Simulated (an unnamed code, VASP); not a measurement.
## AlCo: VASP beside the unnamed code

Aim: how closely do two programs agree when they are given the same cell, functional and k mesh? The cell is taken from a series of runs on this material, whose earlier steps may have relaxed, scaled, displaced or heated it; both programs get it as it stands.

Calculated with the unnamed code; plane waves, with VASP 6.6.1 beside it; LDA.

## 1. The structure

It takes space group Cmmm (No. 65, orthorhombic). The conventional cell has a = 3.939 Å, b = 4.108 Å, c = 2.758 Å, α = 90.00°, β = 90.00°, γ = 90.00°. Al has 8 Co at 2.40 to 2.47 Å nearest. Co has 8 Al at 2.40 to 2.47 Å nearest. Farther neighbours are not listed.

## 2. The unnamed code: zone-centre phonons, LDA

The unnamed code runs on its PAW soft_1 files.

Second derivatives magnify differences that forces hide, and they need a tight electronic threshold.

Contents of input.yaml:

```yaml
crystal:
  lattice:
    - [2.8451067249, 0.059960855, 0.0]
    - [0.059960855, 2.8451067249, 0.0]
    - [0.0, 0.0, 2.7581610714]
  atoms:
    - { symbol: Al, position: [0.0, 0.0, 0.0] }
    - { symbol: Co, position: [0.5, 0.5, 0.5] }
kpoints:
  mp_grid: { grid: [16, 16, 16] }
hamiltonian:
  xc: lda
  pseudopotentials: { kind: paw, paw: { folder: soft_1 }, xc_functional: pbe }
scf:
  occupations: { method: methfessel_paxton, width: 0.2 }
output:
  eigenvalues: true
phonons:
  method: dfpt
```

Command:

```
dft run input.yaml --threads 4 --pin off --max-ram 10240MiB --backend cpu --events-out ev --progress --plain --runs-dir out
```

Numbers of over 12 decimals in the logs are rounded to 6 here.

What it wrote:

```text
zone centre: on kpoints.mp_grid the ground state, and the responses unless they are solved on pairs of k-points, stand on 1170 of the mesh's 4096 k-points, reduced under 4 symmetry operations, with k and −k counted as one. Each operation leaves every solved displacement unchanged or reverses it
Engine: dft, aarch64-unknown-linux-gnu
Pseudopotentials: kind: paw
Pseudopotential: Al, paw, valence charge 3, recommended cutoff 420 eV (normal), soft_1/Al.paw
Pseudopotential: Co, paw, valence charge 17, recommended cutoff 420 eV (normal), soft_1/Co.paw
Functional definition: SPW92
  exchange = slater_x
  correlation = pw_c
Crystal: 2 atoms, lattice volume = 22.316 Å³
Basis set: ecut = 420 eV, 449 PW (Γ), exchange–correlation on 40×40×40 points (8 copies of the dense FFT grid, shifted against one another)
Bands: 14, of which v1, the nominal top of the filled ones, is band 10 counted from 1 (9 counted from 0)
Symmetry: 8 space group operations
k-points: 1170 of 4096 (irreducible under 4 space group operations)
Non-local potential: Al, projectors of the file, l = 0: 2, l = 1: 2, l = 2: 1
Non-local potential: Co, projectors of the file, l = 0: 3, l = 1: 2, l = 2: 3, l = 3: 1
PAW form: soft (Blöchl's): semilocal exchange-correlation on the pseudo side does not see the compensation charge
PAW frozen core: Al, regenerated for the run's functional, and the local potential with it (the file was generated under x = pbe(κ = 0.804, μ = 0.219515), c = pbe(β = 0.066725))
PAW frozen core: Co, regenerated for the run's functional, and the local potential with it (the file was generated under x = pbe(κ = 0.804, μ = 0.219515), c = pbe(β = 0.066725))
PAW one-centre angular grid: Al, 110 points (default); XC on 64 Gauss nodes
PAW one-centre angular grid: Co, 590 points (default); XC on 64 Gauss nodes
Initial density: superposition of atomic densities (chi_scale 0.1, normalization cell, long waves kept (reshape's long-wave potential 0.00 eV rms))
Initial wavefunctions: pseudopotential atomic-orbital guess
Functional: x = slater, c = lda
SCF iter   1: F=—  HF=-5577.228576 eV  |F-HF|=—  |Δ(HF+E_count)|=         —  Δρ=7.44e-2  dr2=1.10e0  ethr=3.10e-3  ⟨swp⟩=4.1  Hψ=74524  notcnv=0
preconditioner: auto → none  [metal: Δε(μ)=0.005 eV  Ē_g=8.754 eV  σ=0.200 eV  W_gap=0.02  n_scr=6 (ndim 8)  ℏωp=27.2 eV  f_vac=0.000  D(μ)=0.95/eV (n_scr^D=6)  sad-step TF]
SCF iter   2: F=—  HF=-5577.190622 eV  |F-HF|=—  |Δ(HF+E_count)|=   3.80e-2  S|Δr|=    0.00e0  Δρ=8.11e-2  dr2=1.30e0  ethr=3.10e-3  ⟨swp⟩=1.0  Hψ=25742  notcnv=0
SCF iter   3: F=—  HF=-5576.974983 eV  |F-HF|=—  |Δ(HF+E_count)|=   2.16e-1  S|Δr|=    0.00e0  Δρ=1.39e-2  dr2=3.80e-2  ethr=3.10e-3  ⟨swp⟩=2.5  Hψ=25210  notcnv=0
SCF iter   4: F=—  HF=-5576.968191 eV  |F-HF|=—  |Δ(HF+E_count)|=   6.79e-3  S|Δr|=    0.00e0  Δρ=5.79e-3  dr2=6.10e-3  ethr=1.90e-4  ⟨swp⟩=1.0  Hψ=25173  notcnv=0  defer=18
SCF iter   5: F=—  HF=-5576.966645 eV  |F-HF|=—  |Δ(HF+E_count)|=   1.55e-3  S|Δr|=    0.00e0  Δρ=1.04e-3  dr2=2.15e-4  ethr=3.05e-5  ⟨swp⟩=1.1  Hψ=16601  notcnv=0  defer=18
SCF iter   6: F=—  HF=-5576.966581 eV  |F-HF|=—  |Δ(HF+E_count)|=   6.35e-5  S|Δr|=    0.00e0  Δρ=9.82e-5  dr2=1.61e-6  ethr=1.07e-6  ⟨swp⟩=2.2  Hψ=20220  notcnv=0  defer=18
SCF iter   7: F=—  HF=-5576.966576 eV  |F-HF|=—  |Δ(HF+E_count)|=   5.31e-6  S|Δr|=    0.00e0  Δρ=9.21e-6  dr2=1.06e-8  ethr=8.04e-9  ⟨swp⟩=2.2  Hψ=22490  notcnv=0  defer=18
SCF iter   8: F=—  HF=-5576.966576 eV  |F-HF|=—  |Δ(HF+E_count)|=   8.03e-9  S|Δr|=    0.00e0  Δρ=1.31e-6  dr2=2.59e-10  ethr=5.29e-11  ⟨swp⟩=2.0  Hψ=27303  notcnv=0  defer=18
SCF iter   9: F=—  HF=-5576.966576 eV  |F-HF|=—  |Δ(HF+E_count)|=  1.11e-10  S|Δr|=    0.00e0  Δρ=2.48e-7  dr2=1.16e-11  ethr=1.29e-12  ⟨swp⟩=2.1  Hψ=22382  notcnv=0  defer=18
SCF iter  10: F=-5576.966576 eV  HF=-5576.966576 eV  |F-HF|=0.00e0  |Δ(HF+E_count)|=  3.64e-12  S|Δr|=    0.00e0  Δρ=6.63e-8  dr2=6.87e-13  ethr=1.00e-12  ⟨swp⟩=5.0  Hψ=61639  notcnv=0
the search or the solves at the SCF's close seem to have found levels that the self-consistency loop had missed (the run counts 2). By its estimate they hold under 1e-12 electrons; where the run keeps them, the occupations were computed again with them
SCF 1 converged in 10 iterations: F = -5576.966576 eV  dr2 = 6.87e-13
  greatest PAW one-centre occupation: 1.002 electrons in one spin orbital (limit 2), on the Co atom at site 1 (counted from 0), in its partial waves of l = 1
DFPT response loops at Γ: preconditioner auto → Kerker (q_TF=auto, 2.679 Å⁻¹) (partly filled bands, converged f_vac=0.000); β = 1.00, the filter's whole step (`scf.mixing.beta` (0.50) is not read by the response loops under this deck's `scf.mixing.preconditioner`; to damp them name `kerker` or `kerker_dos`, under which they read `scf.mixing.beta`, and type it under 1.00, their step now; both keys bind the ground state too); Broyden in place of MSR1
SCF converged after 10 iterations
Stability not checked: this state was not tested for a lower state beside it, because cold or Methfessel-Paxton smearing, or corrected tetrahedra, fill the levels in a way that the test cannot read (fill_not_monotonic; see scf.lower_state_search)
Free energy (F): -5576.966576 eV
Harris-Foulkes:  -5576.966576 eV  (|F-HF|=0.00e0)
Internal energy: -5576.966627 eV  (E = F + TS)
E sigma→0 (E₀):  -5576.966589 eV
Entropy (-TS):   0.000051 eV (0.025 meV/atom)
Fermi energy:    14.752590 eV
Step filling:    the computed levels leave a gap of 0.0000 eV = 0.0 smearing widths at the electron count; against every level under it full and every level over it empty, smearing changes F+E_penalty+E_count by +0.344 meV and its σ→0 estimate by +0.331 meV
--- Per-component energies (eV) ---
  E_band       = -275.727976
  E_kinetic    = 323.880550
  E_local      = -3453.841580  (includes V_loc(G=0)·N_el)
  E_nonlocal   = 453.546824
  E_hartree    = 1560.744955
  E_xc         = -132.030667
  E_vxc        = -151.741220  (∫ρ·V_xc dr)
  E_paw        = -1958.847126  (= ΣΔE_a)
  E_vpaw       = -569.062494  (= ΣTr[D̂ρ^β])
  E_aug_tail   = -0.000030  (compensation charges beyond the density's cutoff)
  E_ewald      = -2370.893520
  E_core_change = 0.473968  (= ΣΔE_core)
  E_smearing   = 0.000051  (= −TS)
  E_closure    = 0.000000  (closes the sum)
  Σ components = -5576.966576   (vs F -5576.966576, Δ=0.00e0)
--- Band table (eV; the first three rows and the last of 1170) ---
  k-point 0: bands = [... 6 lower, 11.6273, 13.8279, 13.9068, 14.0342, 20.3900, 20.6419, 21.6605, 23.6128]
  k-point 1: bands = [... 6 lower, 11.6297, 13.8334, 13.8552, 13.9869, 20.5061, 20.7514, 20.7739, 23.6034]
  k-point 2: bands = [... 6 lower, 11.6779, 13.7149, 13.8493, 13.8576, 19.3156, 20.8403, 21.0682, 23.5753]
  k-point 1169: bands = [... 6 lower, 10.7495, 14.4702, 14.5942, 16.8291, 17.1505, 17.4432, 19.2273, 20.0968]
--- Phonons (Γ-DFPT): 4 representative perturbations + reference, on 1170 of 4096 k-points (Σ response iterations 12) ---
  k mesh reduced under 4 symmetry operations, with k and −k counted as one. Each operation leaves every solved displacement unchanged or reverses it
  ASR residual: 2.107e-5 → 0.000e0 eV/Å²; symmetrization residual: 1.738e-6 eV/Å²
  ASR residual per site (eV/Å²): 8.04e-6 2.11e-5
  Γ frequencies (cm⁻¹): 0.00 0.00 0.00 297.75 332.31 362.11
  non-analytic LO–TO correction: not included (Born effective charges unavailable; polar crystals: no LO–TO splitting at Γ)
```

It took 29 s on 4 threads of Arm Neoverse V2, shared host; peak memory 1.3 GiB.

The column dr2 measures how far the density is from self-consistency, as an energy; F and HF (Harris–Foulkes) agree once it is small.

(Continued in part 2 of 2.)

[Lines on the potential files, build, host, timing and source positions are cut from VASP's logs without a mark.]

[Logs are printed without paths, hosts, clocks, repeated set-up lines and the standing remarks that a program may print on its own settings, such as how far it seeks lower states.]

[Hosts, paths, dates, database ids (printed as entryN), source tags and the programs' standing remarks are cut or masked in the printed files.]

[VASP runs that did not converge can be left out without a line of their own.]
